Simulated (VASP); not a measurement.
# LiPb (P4/mmm) in VASP: a series of runs

LiPb is run at these levels: r2SCAN; tasks: single point.

All numbers are computed with VASP 6.6.1; they aren't measurements. Logs are shortened: lines on timing, memory, paths and dates and some standing lists are left out, and cuts for length are marked.

### Step 1. The cell of the first run

The structure is tetragonal, space group P4/mmm (No. 123). The conventional cell has a = 3.698 Å, b = 3.698 Å, c = 3.522 Å, α = 90.00°, β = 90.00°, γ = 90.00°. Within 4.1 Å of Li (site symmetry 4/mmm) lie 8 Pb at 3.15 Å and 6 Li at 3.52 to 3.70 Å. Pb (site symmetry 4/mmm) has 8 Li at 3.15 Å and 6 Pb at 3.52 to 3.70 Å within 4.1 Å.

### Step 2. Single point, r2SCAN (strain +0.050 along x and y, +0.000 along z)

File POSCAR:

```
LiPb
1.0
    3.6981000000      0.0000000000      0.0000000000
    0.0000000000      3.6981000000      0.0000000000
    0.0000000000      0.0000000000      3.5220000000
Li Pb
1 1
Direct
    0.5000000000      0.5000000000      0.5000000000
    0.0000000000      0.0000000000      0.0000000000
```

File INCAR.step1:

```
SYSTEM = LiPb
  ALGO = Normal
  EDIFF = 1E-4
  ENCUT = 520
  GGA = PE
  ISMEAR = 0
  LASPH = .True.
  LCHARG = .False.
  LREAL = .False.
  LWAVE = .True.
  NBANDS = 16
  NELM = 60
  PREC = Accurate
  SIGMA = 0.15
```

File INCAR.step2:

```
SYSTEM = LiPb
  ALGO = Normal
  EDIFF = 1E-6
  ENCUT = 520
  ISIF = 2
  ISMEAR = 0
  ISTART = 1
  LASPH = .True.
  LCHARG = .False.
  LMIXTAU = .True.
  LREAL = .False.
  LWAVE = .False.
  METAGGA = R2SCAN
  NBANDS = 16
  NELM = 60
  PREC = Accurate
  SIGMA = 0.15
```

File KPOINTS:

```
k-points
0
Gamma
  14 14 14
  0 0 0
```

Potentials or basis: VASP PAW PBE potentials, release 64 (Li_sv, Pb_d).

The run is started by

```bash
cat potpaw_PBE.64/Li_sv/POTCAR potpaw_PBE.64/Pb_d/POTCAR > POTCAR
cp INCAR.step1 INCAR
mpirun -np 1 vasp_std > vasp.out
cp INCAR.step2 INCAR
mpirun -np 1 vasp_std > vasp.out
```

OUTCAR:

```text
SYSTEM = LiPb
   EDIFF = 1E-6
   ENCUT = 520
   ISIF = 2
   ISMEAR = 0
   ISTART = 1
   LASPH = .True.
   LREAL = .False.
   METAGGA = R2SCAN
   NELM = 60
   PREC = Accurate

 ion  position               nearest neighbor table
   1  0.500  0.500  0.500-   2 3.15   2 3.15   2 3.15   2 3.15   2 3.15   2 3.15   2 3.15   2 3.15

   2  0.000  0.000  0.000-   1 3.15   1 3.15   1 3.15   1 3.15   1 3.15   1 3.15   1 3.15   1 3.15

  LATTYP: Found a simple tetragonal cell.
 ALAT       =     3.6981000000
 C/A-ratio  =     0.9523809524

  Lattice vectors:

 A1 = (   3.6981000000,   0.0000000000,   0.0000000000)
 A2 = (   0.0000000000,   3.6981000000,   0.0000000000)
 A3 = (   0.0000000000,   0.0000000000,   3.5220000000)

Analysis of symmetry for initial positions (statically):
=====================================================================
 Subroutine PRICEL returns:
 Original cell was already a primitive cell.

 Routine SETGRP: Setting up the symmetry group for a
 simple tetragonal supercell.

 Subroutine GETGRP returns: Found 16 space group operations
 (whereof 16 operations were pure point group operations)
 out of a pool of 16 trial point group operations.

The static configuration has the point symmetry D_4h.

Analysis of symmetry for dynamics (positions and initial velocities):
=====================================================================
 Subroutine PRICEL returns:
 Original cell was already a primitive cell.

 Routine SETGRP: Setting up the symmetry group for a
 simple tetragonal supercell.

 Subroutine GETGRP returns: Found 16 space group operations
 (whereof 16 operations were pure point group operations)
 out of a pool of 16 trial point group operations.

The dynamic configuration has the point symmetry D_4h.

 Subroutine INISYM returns: Found 16 space group operations
 (whereof 16 operations are pure point group operations),
 and found     1 'primitive' translations

----------------------------------------------------------------------------------------

                                     Primitive cell

  volume of cell :      48.1667

  direct lattice vectors                    reciprocal lattice vectors
     3.698100000  0.000000000  0.000000000     0.270409129  0.000000000  0.000000000
     0.000000000  3.698100000  0.000000000     0.000000000  0.270409129  0.000000000
     0.000000000  0.000000000  3.522000000     0.000000000  0.000000000  0.283929585

  length of vectors
     3.698100000  3.698100000  3.522000000     0.270409129  0.270409129  0.283929585

  position of ions in fractional coordinates (direct lattice)
     0.500000000  0.500000000  0.500000000
     0.000000000  0.000000000  0.000000000

  ion indices of the primitive-cell ions
   primitive index   ion index
                 1           1
                 2           2

----------------------------------------------------------------------------------------

 KPOINTS: k-points

Automatic generation of k-mesh.
 Grid dimensions read from file:
 generate k-points for:   14   14   14

 Generating k-lattice:

  Cartesian coordinates                     Fractional coordinates (reciprocal lattice)
     0.019314938  0.000000000  0.000000000     0.071428571  0.000000000  0.000000000
     0.000000000  0.019314938  0.000000000     0.000000000  0.071428571  0.000000000
     0.000000000  0.000000000  0.020280685     0.000000000  0.000000000  0.071428571

  Length of vectors
     0.019314938  0.019314938  0.020280685

  Shift w.r.t. Gamma in fractional coordinates (k-lattice)
     0.000000000  0.000000000  0.000000000

 Subroutine IBZKPT returns following result:
 ===========================================

 Found    288 irreducible k-points:

 Following reciprocal coordinates:
            Coordinates               Weight
  0.000000  0.000000  0.000000      1.000000
  0.071429  0.000000  0.000000      4.000000
  0.142857  0.000000  0.000000      4.000000
  0.214286  0.000000  0.000000      4.000000
  0.285714  0.000000  0.000000      4.000000
  0.357143  0.000000  0.000000      4.000000
[... 16 lines left out ...]
  0.285714  0.214286  0.000000      8.000000
  0.357143  0.214286  0.000000      8.000000
 [... further k-points ...]
   k-points           NKPTS =    288   k-points in BZ     NKDIM =    288   number of bands    NBANDS=     16
   number of dos      NEDOS =    301   number of ions     NIONS =      2
   total plane-waves  NPLWV =  21952
   dimension x,y,z NGX =    28 NGY =   28 NGZ =   28
   dimension x,y,z NGXF=    56 NGYF=   56 NGZF=   56
   ions per type =               1   1
   NGX,Y,Z   is equivalent  to a cutoff of  12.59, 12.59, 13.22 a.u.
   NGXF,Y,Z  is equivalent  to a cutoff of  25.17, 25.17, 26.43 a.u.
 SYSTEM =  LiPb
   PREC   = accura    normal or accurate (medium, high low for compatibility)
   ISTART =      1    job   : 0-new  1-cont  2-samecut
   ICHARG =      0    charge: 1-file 2-atom 10-const
   ISPIN  =      1    spin polarized calculation?
   LNONCOLLINEAR =      F non collinear calculations
   LSORBIT =      F    spin-orbit coupling
   LASPH  =      T    aspherical Exc in radial PAW
   ENCUT  =  520.0 eV  38.22 Ry    6.18 a.u.   6.88  6.88  6.55*2*pi/ulx,y,z
   NELM   =     60;   NELMIN=  2; NELMDL=  0     # of ELM steps
   EDIFF  = 0.1E-05   stopping-criterion for ELM
   LREAL  =      F    real-space projection
   EDIFFG = 0.1E-04   stopping-criterion for IOM
   NSW    =      0    number of steps for IOM
   IBRION =     -1    ionic relax: 0-MD 1-quasi-New 2-CG
   NFREE  =      0    steps in history (QN), initial steepest desc. (CG)
   ISIF   =      2    stress and relaxation
   ISYM   =      2    0-nonsym 1-usesym 2-fastsym
   POTIM  = 0.5000    time-step for ionic-motion
   TEBEG  =    0.0;   TEEND  =   0.0 temperature during run
   PSTRESS=    0.0 pullay stress
   NELECT =      17.0000    total number of electrons
   NUPDOWN=      -1.0000    fix difference up-down
   EMIN   =  10.00;   EMAX   =-10.00  energy-range for DOS
   EFERMI =   0.00;   METHOD = LEGACY
   ISMEAR =     0;   SIGMA  =   0.15  broadening in eV -4-tet -1-fermi 0-gaus
   EFERMI_NEDOS =   21; number of points for ismear=-14 and -15
   IALGO  =     38    algorithm
   IMIX   =      4    mixing-type and parameters
     AMIX     =   0.40;   BMIX     =  1.00
     AMIX_MAG =   1.60;   BMIX_MAG =  1.00
  volume/ion in A,a.u.               =      24.08       162.52
  Fermi-wavevector in a.u.,A,eV,Ry     =   1.156935  2.186290 18.211376  1.338498
  Thomas-Fermi vector in A             =   2.293551
   LORBIT       =      0    0 simple, 1 ext, 2 COOP (PROOUT), +10 PAW based schemes
   METAGGA = R2SCAN    functional components
   LHFCALC =     F    Hartree Fock is set to
   AEXX    =    0.0000 exact exchange contribution
   IVDW    =     0    specifies the selected vdW correction
   LEPSILON=     F    determine dielectric tensor
   LRPA    =     F    only Hartree local field effects (RPA)
 non-spin polarized calculation
 Gauss-broadening in eV      SIGMA  =   0.15
  energy-cutoff  :      520.00
  volume of cell :       48.17
 maximum number of plane-waves:      1316
 NGX is ok and might be reduce to    28
   NGX = 13   NGY = 13   NGZ = 13

 number of electron      16.9999997 magnetization

 Free energy of the ion-electron system (eV)
  ---------------------------------------------------
  ext. energy  EPLUGINS =         0.00000000
  ---------------------------------------------------
  free energy    TOTEN  =       -59.29746669 eV

  energy without entropy =      -59.28998774  energy(sigma->0) =      -59.29372721

 E-fermi :   4.7607     XC(G=0):  -9.8046

 val. band max:        4.7582741967   @ k =   0.4286   0.2857   0.2857
 cond. band min:       4.7758112208   @ k =   0.1429   0.1429   0.2143
 fundamental gap:      0.0175370241
 Fermi energy:         4.7606991639

 k-point     1 :       0.0000    0.0000    0.0000
  band No.  band energies     occupation
      1     -43.7786      2.00000
      2     -12.6506      2.00000
      3     -12.6019      2.00000
      4     -12.4299      2.00000
      5     -12.4109      2.00000
      6     -12.4109      2.00000
[... 8 lines left out ...]
     15      17.6446      0.00000
     16      18.1846      0.00000

 k-point     2 :       0.0714    0.0000    0.0000
  band No.  band energies     occupation
      1     -43.7786      2.00000
      2     -12.6485      2.00000
      3     -12.5954      2.00000
      4     -12.4327      2.00000
      5     -12.4136      2.00000
      6     -12.4107      2.00000
[... 8 lines left out ...]
     15      17.4421      0.00000
     16      17.8988      0.00000

 k-point     3 :       0.1429    0.0000    0.0000
  band No.  band energies     occupation
      1     -43.7785      2.00000
      2     -12.6441      2.00000
      3     -12.5758      2.00000
      4     -12.4408      2.00000
      5     -12.4211      2.00000
      6     -12.4100      2.00000
[... 8 lines left out ...]
     15      16.9478      0.00000
     16      17.1209      0.00000

 k-point     4 :       0.2143    0.0000    0.0000
  band No.  band energies     occupation
      1     -43.7783      2.00000
      2     -12.6398      2.00000
      3     -12.5455      2.00000
      4     -12.4524      2.00000
      5     -12.4318      2.00000
      6     -12.4091      2.00000
[... 8 lines left out ...]
     15      16.1090      0.00000
     16      16.3858      0.00000

 k-point     5 :       0.2857    0.0000    0.0000
  band No.  band energies     occupation
      1     -43.7782      2.00000
      2     -12.6362      2.00000
      3     -12.5109      2.00000
      4     -12.4652      2.00000
      5     -12.4438      2.00000
      6     -12.4080      2.00000
[... 8 lines left out ...]
     15      15.4995      0.00000
     16      16.4679      0.00000

 k-point     6 :       0.3571    0.0000    0.0000
  band No.  band energies     occupation
      1     -43.7780      2.00000
      2     -12.6334      2.00000
      3     -12.4794      2.00000
      4     -12.4767      2.00000
      5     -12.4545      2.00000
      6     -12.4071      2.00000
[... 8 lines left out ...]
     15      15.0650      0.00000
     16      15.8356      0.00000

 k-point     7 :       0.4286    0.0000    0.0000
  band No.  band energies     occupation
      1     -43.7780      2.00000
      2     -12.6317      2.00000
      3     -12.4847      2.00000
      4     -12.4619      2.00000
      5     -12.4576      2.00000
      6     -12.4064      2.00000
[... 8 lines left out ...]
     15      14.6049      0.00000
     16      15.3089      0.00000

 k-point     8 :       0.5000    0.0000    0.0000
  band No.  band energies     occupation
      1     -43.7780      2.00000
      2     -12.6310      2.00000
      3     -12.4875      2.00000
      4     -12.4645      2.00000
      5     -12.4498      2.00000
      6     -12.4062      2.00000
[... 8 lines left out ...]
     15      14.3393      0.00000
     16      15.1299      0.00000

 k-point     9 :       0.0714    0.0714    0.0000
  band No.  band energies     occupation
      1     -43.7785      2.00000
      2     -12.6460      2.00000
      3     -12.5893      2.00000
      4     -12.4357      2.00000
      5     -12.4135      2.00000
      6     -12.4132      2.00000
[... 8 lines left out ...]
     15      17.5555      0.00000
     16      17.6857      0.00000
[... 172 lines left out ...]
 k-point    19 :       0.3571    0.1429    0.0000
  band No.  band energies     occupation
      1     -43.7780      2.00000
      2     -12.6169      2.00000
      3     -12.4901      2.00000
      4     -12.4614      2.00000
      5     -12.4533      2.00000
      6     -12.4169      2.00000
[... 8 lines left out ...]
     15      15.7347      0.00000
     16      17.0249      0.00000

 k-point    20 :       0.4286    0.1429    0.0000
  band No.  band energies     occupation
      1     -43.7779      2.00000
      2     -12.6145      2.00000
      3     -12.4984      2.00000
      4     -12.4606      2.00000
      5     -12.4397      2.00000
      6     -12.4162      2.00000
[... 8 lines left out ...]
     15      15.4402      0.00000
     16      16.2482      0.00000

 k-point    21 :       0.5000    0.1429    0.0000
  band No.  band energies     occupation
      1     -43.7778      2.00000
      2     -12.6138      2.00000
      3     -12.5014      2.00000
      4     -12.4632      2.00000
      5     -12.4319      2.00000
      6     -12.4159      2.00000
[... 8 lines left out ...]
     15      15.4072      0.00000
     16      15.7855      0.00000

 k-point    22 :       0.2143    0.2143    0.0000
  band No.  band energies     occupation
      1     -43.7781      2.00000
      2     -12.6160      2.00000
      3     -12.5002      2.00000
      4     -12.4773      2.00000
      5     -12.4303      2.00000
      6     -12.4291      2.00000
[... 8 lines left out ...]
     15      15.6595      0.00000
     16      16.4800      0.00000

 k-point    23 :       0.2857    0.2143    0.0000
  band No.  band energies     occupation
      1     -43.7780      2.00000
      2     -12.6080      2.00000
      3     -12.4915      2.00000
      4     -12.4688      2.00000
      5     -12.4415      2.00000
      6     -12.4284      2.00000
[... 8 lines left out ...]
     15      16.1040      0.00000
     16      17.0551      0.00000

 k-point    24 :       0.3571    0.2143    0.0000
  band No.  band energies     occupation
      1     -43.7779      2.00000
      2     -12.6026      2.00000
      3     -12.5042      2.00000
      4     -12.4520      2.00000
      5     -12.4389      2.00000
      6     -12.4273      2.00000
[... 8 lines left out ...]
     15      16.0061      0.00000
     16      18.2425      0.00000

 [... further k-points ...]
[... 5 lines left out ...]
  --------------------------------------------------------------------------------------
  -------------------------------------------------------------------------------------
  Total       -0.8985943     -0.8985943     -0.4947416      0.0000000      0.0000000     -0.0000000
  in kB      -29.8901165    -29.8901165    -16.4566840      0.0000000      0.0000000     -0.0000000
  external PRESSURE =     -25.4123056 kB  Pullay stress =       0.0000000 kB

 VOLUME and BASIS-vectors are now :
 -----------------------------------------------------------------------------
  energy-cutoff  :      520.00
  volume of cell :       48.17
      direct lattice vectors                 reciprocal lattice vectors
     3.698100000  0.000000000  0.000000000     0.270409129  0.000000000  0.000000000
     0.000000000  3.698100000  0.000000000     0.000000000  0.270409129  0.000000000
     0.000000000  0.000000000  3.522000000     0.000000000  0.000000000  0.283929585

 POSITION                                       TOTAL-FORCE (eV/Angst)
 -----------------------------------------------------------------------------------
      1.84905      1.84905      1.76100         0.000000      0.000000      0.000000
      0.00000      0.00000      0.00000         0.000000      0.000000      0.000000
 -----------------------------------------------------------------------------------
    total drift:                                0.000000      0.000000      0.000000

  FREE ENERGIE OF THE ION-ELECTRON SYSTEM (eV)
  ---------------------------------------------------
  free  energy   TOTEN  =       -59.2974666893 eV

  energy  without entropy=      -59.2899877357  energy(sigma->0) =      -59.29372721
```

Run time: 15 min. Hardware: 1 thread of Oxide Virtual Turin-like, shared host; peak memory 0.29 GiB.

What came out:

* Free energy: -59.2975 eV
* Band gap on the k mesh: zero (an odd number of electrons rules out a gap without spin polarisation)

Caveat: the cell differs from its parent crystal (strain +0.050 along x and y, +0.000 along z); the cutoff is under 1.25 times the usual one of these potentials, so pressure, stress and relaxed cells hold a basis-set (Pulay) error; the PAW data sets were made with another functional, which shifts forces and pressure a little; spin-orbit coupling is left out, which moves the levels of the heavy elements.

### Step 3. Single point, r2SCAN (strain +0.025 along x and y, +0.050 along z)

File POSCAR:

```
LiPb
1.0
    3.6100500000      0.0000000000      0.0000000000
    0.0000000000      3.6100500000      0.0000000000
    0.0000000000      0.0000000000      3.6981000000
Li Pb
1 1
Direct
    0.5000000000      0.5000000000      0.5000000000
    0.0000000000      0.0000000000      0.0000000000
```

File INCAR.step1:

```
SYSTEM = LiPb
PREC     = Accurate       ! precision mode
ENCUT    = 520            ! plane-wave cutoff, eV
ISMEAR   = 0              ! smearing method
SIGMA    = 0.15           ! smearing width, eV
LREAL    = .FALSE.        ! projectors in reciprocal space
LASPH    = .TRUE.         ! aspherical terms in the spheres
NELM     = 100            ! most SCF steps
NBANDS   = 16             ! bands
GGA      = PE             ! functional
ALGO     = Normal         ! electronic algorithm
EDIFF    = 1E-4           ! SCF threshold, eV
LWAVE    = .TRUE.         ! write WAVECAR
LCHARG   = .FALSE.        ! write CHGCAR
```

File INCAR.step2:

```
SYSTEM = LiPb
PREC     = Accurate       ! precision mode
ENCUT    = 520            ! plane-wave cutoff, eV
EDIFF    = 1E-6           ! SCF threshold, eV
ISMEAR   = 0              ! smearing method
SIGMA    = 0.15           ! smearing width, eV
LREAL    = .FALSE.        ! projectors in reciprocal space
LASPH    = .TRUE.         ! aspherical terms in the spheres
NELM     = 100            ! most SCF steps
ALGO     = Normal         ! electronic algorithm
ISIF     = 2              ! what is computed and relaxed
LWAVE    = .FALSE.        ! write WAVECAR
LCHARG   = .FALSE.        ! write CHGCAR
METAGGA  = R2SCAN         ! meta-GGA
LMIXTAU  = .TRUE.       
NBANDS   = 16             ! bands
ISTART   = 1
```

File KPOINTS:

```
regular mesh
0
G
  14 14 14
  0 0 0
```

Potentials or basis: VASP PAW PBE potentials, release 64 (Li_sv, Pb_d).

The run is started by

```bash
cat potpaw_PBE.64/Li_sv/POTCAR potpaw_PBE.64/Pb_d/POTCAR > POTCAR
cp INCAR.step1 INCAR
mpirun -np 1 vasp_std > vasp.out
cp INCAR.step2 INCAR
mpirun -np 1 vasp_std > vasp.out
```

Run time: 23 min. Hardware: 1 thread of Oxide Virtual Turin-like, shared host; peak memory 0.29 GiB.

The run converged. Its results:

* Free energy: -59.3017 eV
* Band gap on the k mesh: zero (an odd number of electrons rules out a gap without spin polarisation)

Levels at points of the mesh, in eV from the Fermi level:
| k point | band 6 | band 7 | band 8 | band 9 | band 10 | band 11 | band 12 | band 13 |
| --- | --- | --- | --- | --- | --- | --- | --- | --- |
| (0.00, 0.00, 0.00) | -17.16 | -10.61 | 2.01 | 2.53 | 2.53 | 5.48 | 6.54 | 6.74 |
| (0.50, 0.00, 0.00) | -17.17 | -9.11 | -3.84 | 4.17 | 4.70 | 6.03 | 7.49 | 7.99 |
| (0.50, 0.50, 0.00) | -17.05 | -7.46 | -2.61 | -2.61 | 2.69 | 5.95 | 8.90 | 9.12 |
| (0.00, 0.00, 0.50) | -17.16 | -9.29 | -3.87 | 4.53 | 4.53 | 6.30 | 7.87 | 7.87 |
| (0.50, 0.00, 0.50) | -17.07 | -7.65 | -2.74 | -2.62 | 2.55 | 6.30 | 9.26 | 9.53 |
| (0.50, 0.50, 0.50) | -17.05 | -6.12 | -0.68 | -0.68 | -0.49 | 2.84 | 2.84 | 2.90 |

Caveat: the cell differs from its parent crystal (strain +0.025 along x and y, +0.050 along z); the cutoff is under 1.25 times the usual one of these potentials, so pressure, stress and relaxed cells hold a basis-set (Pulay) error; the PAW data sets were made with another functional, which shifts forces and pressure a little; spin-orbit coupling is left out, which moves the levels of the heavy elements.

[end of part 1 of 2]
